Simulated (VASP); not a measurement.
# CSO (Cm) in VASP: further runs, part 2 of 2

VASP 6.6.1. The steps go on from the part before.

### 3 Single point, PBEsol

INCAR reads:

```
  ALGO = Normal
  EDIFF = 1E-6
  ENCUT = 600
  GGA = PS
  GGA_COMPAT = False
  ISIF = 2
  ISMEAR = 0
  LASPH = True
  LCHARG = True
  LELF = True
  LREAL = False
  LVHAR = True
  LWAVE = False
  NBANDS = 15
  NELM = 120
  PREC = Accurate
  SIGMA = 0.01
```

KPOINTS reads:

```
k-points
0
Gamma
  4 4 4
```

POSCAR reads:

```
CSO
1.0
    2.6007200000     -3.6278600000      0.0000000000
    2.6007200000      3.6278600000      0.0000000000
   -0.9309900000      0.0000000000      4.1416200000
C S O
1 1 1
Direct
    0.5803900000      0.5803900000      0.2483500000
    0.3116800000      0.3116800000      0.9985000000
    0.7837400000      0.7837400000      0.4364300000
```

Potentials or basis: VASP PAW PBE potentials, release 64 (C, S, O).

Command:

```bash
$ cat potpaw_PBE.64/C/POTCAR potpaw_PBE.64/S/POTCAR potpaw_PBE.64/O/POTCAR > POTCAR
$ mpirun -np 1 vasp_std > vasp.out
```

OUTCAR:

```text
EDIFF = 1E-6
   ENCUT = 600
   GGA = PS
   ISIF = 2
   ISMEAR = 0
   LASPH = True
   LREAL = False
   NELM = 120
   PREC = Accurate

 ion  position               nearest neighbor table
   1  0.580  0.580  0.248-   3 1.18   2 1.56
   2  0.312  0.312  0.998-   1 1.56
   3  0.784  0.784  0.436-   1 1.18

  LATTYP: Found a base centered monoclinic cell.
 ALAT       =     5.2014400000
 B/A-ratio  =     1.3949444769
 C/A-ratio  =     0.8161141188
 COS(beta)  =    -0.2193161087

  Lattice vectors:

 A1 = (   2.6007200000,  -3.6278600000,   0.0000000000)
 A2 = (   2.6007200000,   3.6278600000,   0.0000000000)
 A3 = (  -0.9309900000,   0.0000000000,   4.1416200000)

Analysis of symmetry for initial positions (statically):
=====================================================================
 Subroutine PRICEL returns:
 Original cell was already a primitive cell.

 Routine SETGRP: Setting up the symmetry group for a
 base centered monoclinic supercell.

 Subroutine GETGRP returns: Found  2 space group operations
 (whereof  2 operations were pure point group operations)
 out of a pool of  4 trial point group operations.

The static configuration has the point symmetry C_1h.

Analysis of symmetry for dynamics (positions and initial velocities):
=====================================================================
 Subroutine PRICEL returns:
 Original cell was already a primitive cell.

 Routine SETGRP: Setting up the symmetry group for a
 base centered monoclinic supercell.

 Subroutine GETGRP returns: Found  2 space group operations
 (whereof  2 operations were pure point group operations)
 out of a pool of  4 trial point group operations.

The dynamic configuration has the point symmetry C_1h.

 Subroutine INISYM returns: Found  2 space group operations
 (whereof  2 operations are pure point group operations),
 and found     1 'primitive' translations

----------------------------------------------------------------------------------------

                                     Primitive cell

  volume of cell :      78.1528

  direct lattice vectors                    reciprocal lattice vectors
     2.600720000 -3.627860000  0.000000000     0.192254453 -0.137822297  0.043216657
     2.600720000  3.627860000  0.000000000     0.192254453  0.137822297  0.043216657
    -0.930990000  0.000000000  4.141620000     0.000000000  0.000000000  0.241451413

  length of vectors
     4.463755448  4.463755448  4.244968622     0.240467128  0.240467128  0.241451413

  position of ions in fractional coordinates (direct lattice)
     0.580390000  0.580390000  0.248350000
     0.311680000  0.311680000  0.998500000
     0.783740000  0.783740000  0.436430000

  ion indices of the primitive-cell ions
   primitive index   ion index
                 1           1
                 2           2
                 3           3

----------------------------------------------------------------------------------------

[... 30 lines left out ...]
  0.500000  0.250000  0.000000      4.000000
 -0.250000  0.250000  0.000000      2.000000
[... 16 lines left out ...]
 -0.250000  0.250000  0.500000      2.000000
  0.500000  0.500000  0.500000      1.000000
   k-points           NKPTS =     24   k-points in BZ     NKDIM =     24   number of bands    NBANDS=     15
   number of dos      NEDOS =    301   number of ions     NIONS =      3
   total plane-waves  NPLWV =  46656
   dimension x,y,z NGX =    36 NGY =   36 NGZ =   36
   dimension x,y,z NGXF=    72 NGYF=   72 NGZF=   72
   ions per type =               1   1   1
   NGX,Y,Z   is equivalent  to a cutoff of  13.41, 13.41, 14.10 a.u.
   NGXF,Y,Z  is equivalent  to a cutoff of  26.82, 26.82, 28.20 a.u.
 SYSTEM =  unknown system
   PREC   = accura    normal or accurate (medium, high low for compatibility)
   ISTART =      0    job   : 0-new  1-cont  2-samecut
   ICHARG =      2    charge: 1-file 2-atom 10-const
   ISPIN  =      1    spin polarized calculation?
   LNONCOLLINEAR =      F non collinear calculations
   LSORBIT =      F    spin-orbit coupling
   LASPH  =      T    aspherical Exc in radial PAW
   ENCUT  =  600.0 eV  44.10 Ry    6.64 a.u.   8.92  8.92  8.48*2*pi/ulx,y,z
   NELM   =    120;   NELMIN=  2; NELMDL= -5     # of ELM steps
   EDIFF  = 0.1E-05   stopping-criterion for ELM
   LREAL  =      F    real-space projection
   EDIFFG = 0.1E-04   stopping-criterion for IOM
   NSW    =      0    number of steps for IOM
   IBRION =     -1    ionic relax: 0-MD 1-quasi-New 2-CG
   NFREE  =      0    steps in history (QN), initial steepest desc. (CG)
   ISIF   =      2    stress and relaxation
   ISYM   =      2    0-nonsym 1-usesym 2-fastsym
   POTIM  = 0.5000    time-step for ionic-motion
   TEBEG  =    0.0;   TEEND  =   0.0 temperature during run
   PSTRESS=    0.0 pullay stress
   NELECT =      16.0000    total number of electrons
   NUPDOWN=      -1.0000    fix difference up-down
   EMIN   =  10.00;   EMAX   =-10.00  energy-range for DOS
   EFERMI =   0.00;   METHOD = LEGACY
   ISMEAR =     0;   SIGMA  =   0.01  broadening in eV -4-tet -1-fermi 0-gaus
   EFERMI_NEDOS =   21; number of points for ismear=-14 and -15
   IALGO  =     38    algorithm
   IMIX   =      4    mixing-type and parameters
     AMIX     =   0.40;   BMIX     =  1.00
     AMIX_MAG =   1.60;   BMIX_MAG =  1.00
  volume/ion in A,a.u.               =      26.05       175.80
  Fermi-wavevector in a.u.,A,eV,Ry     =   0.964865  1.823331 12.666549  0.930965
  Thomas-Fermi vector in A             =   2.094533
   LORBIT       =      0    0 simple, 1 ext, 2 COOP (PROOUT), +10 PAW based schemes
   GGA     = PS    functional components
   LHFCALC =     F    Hartree Fock is set to
   AEXX    =    0.0000 exact exchange contribution
   IVDW    =     0    specifies the selected vdW correction
   LEPSILON=     F    determine dielectric tensor
   LRPA    =     F    only Hartree local field effects (RPA)
 non-spin polarized calculation
 Gauss-broadening in eV      SIGMA  =   0.01
  energy-cutoff  :      600.00
  volume of cell :       78.15
 maximum number of plane-waves:      2631
   NGX = 17   NGY = 17   NGZ = 17

 number of electron      16.0000001 magnetization

 Free energy of the ion-electron system (eV)
  ---------------------------------------------------
  ext. energy  EPLUGINS =         0.00000000
  ---------------------------------------------------
  free energy    TOTEN  =       -20.59044176 eV

  energy without entropy =      -20.59044176  energy(sigma->0) =      -20.59044176

 E-fermi :  -2.6695     XC(G=0):  -6.6650

 val. band max:       -2.7960905957   @ k =   0.5000   0.0000   0.0000
 cond. band min:       2.1338521943   @ k =   0.5000   0.5000   0.0000
 fundamental gap:      4.9299427900
 Fermi energy:        -2.6695278317

 k-point     1 :       0.0000    0.0000    0.0000
  band No.  band energies     occupation
      1     -23.9001      2.00000
      2     -16.0637      2.00000
      3      -9.1944      2.00000
      4      -6.9689      2.00000
      5      -6.9016      2.00000
      6      -6.7493      2.00000
      7      -2.9724      2.00000
      8      -2.8601      2.00000
      9       2.1594      0.00000
     10       2.1748      0.00000
     11       2.7977      0.00000
     12       5.6949      0.00000
     13       8.4321      0.00000
     14       9.0964      0.00000
[... 401 lines left out ...]
      2     -16.0038      2.00000
      3      -8.7802      2.00000
      4      -7.4105      2.00000
      5      -7.2124      2.00000
      6      -7.1351      2.00000
      7      -3.3231      2.00000
      8      -3.2487      2.00000
      9       2.8027      0.00000
     10       2.9617      0.00000
     11       5.0020      0.00000
     12       6.2926      0.00000
     13       7.3322      0.00000
     14       8.7709      0.00000
     15       9.2068      0.00000

------------------------ aborting loop because EDIFF is reached ----------------------------------------

  FORCE on cell =-STRESS in cart. coord.  units (eV):
  Direction    XX          YY          ZZ          XY          YZ          ZX
  --------------------------------------------------------------------------------------
  -------------------------------------------------------------------------------------
  Total       -0.2918783     -0.1255662     -0.3097074      0.0000000      0.0000000     -0.2868252
  in kB       -5.9836756     -2.5741796     -6.3491831      0.0000000      0.0000000     -5.8800838
  external PRESSURE =      -4.9690127 kB  Pullay stress =       0.0000000 kB

 VOLUME and BASIS-vectors are now :
 -----------------------------------------------------------------------------
  energy-cutoff  :      600.00
  volume of cell :       78.15
      direct lattice vectors                 reciprocal lattice vectors
     2.600720000 -3.627860000  0.000000000     0.192254453 -0.137822297  0.043216657
     2.600720000  3.627860000  0.000000000     0.192254453  0.137822297  0.043216657
    -0.930990000  0.000000000  4.141620000     0.000000000  0.000000000  0.241451413

 POSITION                                       TOTAL-FORCE (eV/Angst)
 -----------------------------------------------------------------------------------
      2.78765      0.00000      1.02857         0.111278      0.000000      0.087672
      0.69159      0.00000      4.13541         0.102880      0.000000      0.087142
      3.67026      0.00000      1.80753        -0.214159      0.000000     -0.174815
 -----------------------------------------------------------------------------------
    total drift:                               -0.000158      0.000000     -0.000034

  FREE ENERGIE OF THE ION-ELECTRON SYSTEM (eV)
  ---------------------------------------------------
  free  energy   TOTEN  =       -20.5904417581 eV

  energy  without entropy=      -20.5904417581  energy(sigma->0) =      -20.59044176
```

OSZICAR:

```text
N       E                     dE             d eps       ncg     rms          rms(c)
DAV:   1     0.866131490804E+02    0.86613E+02   -0.75405E+03   720   0.994E+02
DAV:   2    -0.142260906191E+02   -0.10084E+03   -0.94586E+02   990   0.199E+02
DAV:   3    -0.216922868100E+02   -0.74662E+01   -0.74258E+01   825   0.593E+01
DAV:   4    -0.217708296921E+02   -0.78543E-01   -0.78516E-01   923   0.730E+00
DAV:   5    -0.217722086169E+02   -0.13789E-02   -0.13789E-02   916   0.922E-01    0.161E+01
DAV:   6    -0.207620112256E+02    0.10102E+01   -0.23377E+00   769   0.155E+01    0.816E+00
DAV:   7    -0.206149680363E+02    0.14704E+00   -0.31949E-01   888   0.661E+00    0.532E+00
DAV:   8    -0.205949806821E+02    0.19987E-01   -0.19197E-01   853   0.274E+00    0.881E-01
DAV:   9    -0.205903124947E+02    0.46682E-02   -0.11063E-02   958   0.104E+00    0.470E-01
DAV:  10    -0.205904265430E+02   -0.11405E-03   -0.48008E-03   881   0.445E-01    0.160E-01
DAV:  11    -0.205903750666E+02    0.51476E-04   -0.22693E-04   916   0.129E-01    0.313E-02
DAV:  12    -0.205904302581E+02   -0.55191E-04   -0.37410E-05   881   0.492E-02    0.108E-02
DAV:  13    -0.205904412486E+02   -0.10990E-04   -0.88682E-06   853   0.208E-02    0.530E-03
DAV:  14    -0.205904417581E+02   -0.50950E-06   -0.32934E-07   766   0.519E-03
   1 F= -.20590442E+02 E0= -.20590442E+02  d E =-.479078E-73
```

stdout:

```text
POSCAR found type information on POSCAR C S O
 POSCAR found :  3 types and       3 ions
 scaLAPACK will be used
 -----------------------------------------------------------------------------
|                                                                             |
|                                                                             |
|     You enforced a specific xc type in the INCAR file but a different       |
|     I HOPE YOU KNOW WHAT YOU ARE DOING!                                     |
|                                                                             |
 -----------------------------------------------------------------------------

 LDA part: xc-table for (Slater+PW92), standard interpolation
 POSCAR, INCAR and KPOINTS ok, starting setup
 FFT: planning ... GRIDC
 FFT: planning ... GRID_SOFT
 FFT: planning ... GRID
 WAVECAR not read
 entering main loop
```

Run time: 27 s. Hardware: 1 thread of Intel Xeon 8481C, shared host; peak memory 0.22 GiB.

Results:

* Free energy: -20.5904 eV
* Pressure: -0.5 GPa
* Largest force: 0.276 eV/Å
* Band gap on the k mesh: 4.93 eV (least direct gap 5.02 eV)

Forces on the atoms (eV/Å):
```
C    0.111  0.000  0.088
S    0.103  0.000  0.087
O   -0.214  0.000 -0.175
```

Caveat: this functional lacks dispersion, which holds the molecules together, so the pressure and a relaxed volume are unreliable; the PAW data sets were made with another functional, which shifts forces and pressure a little.
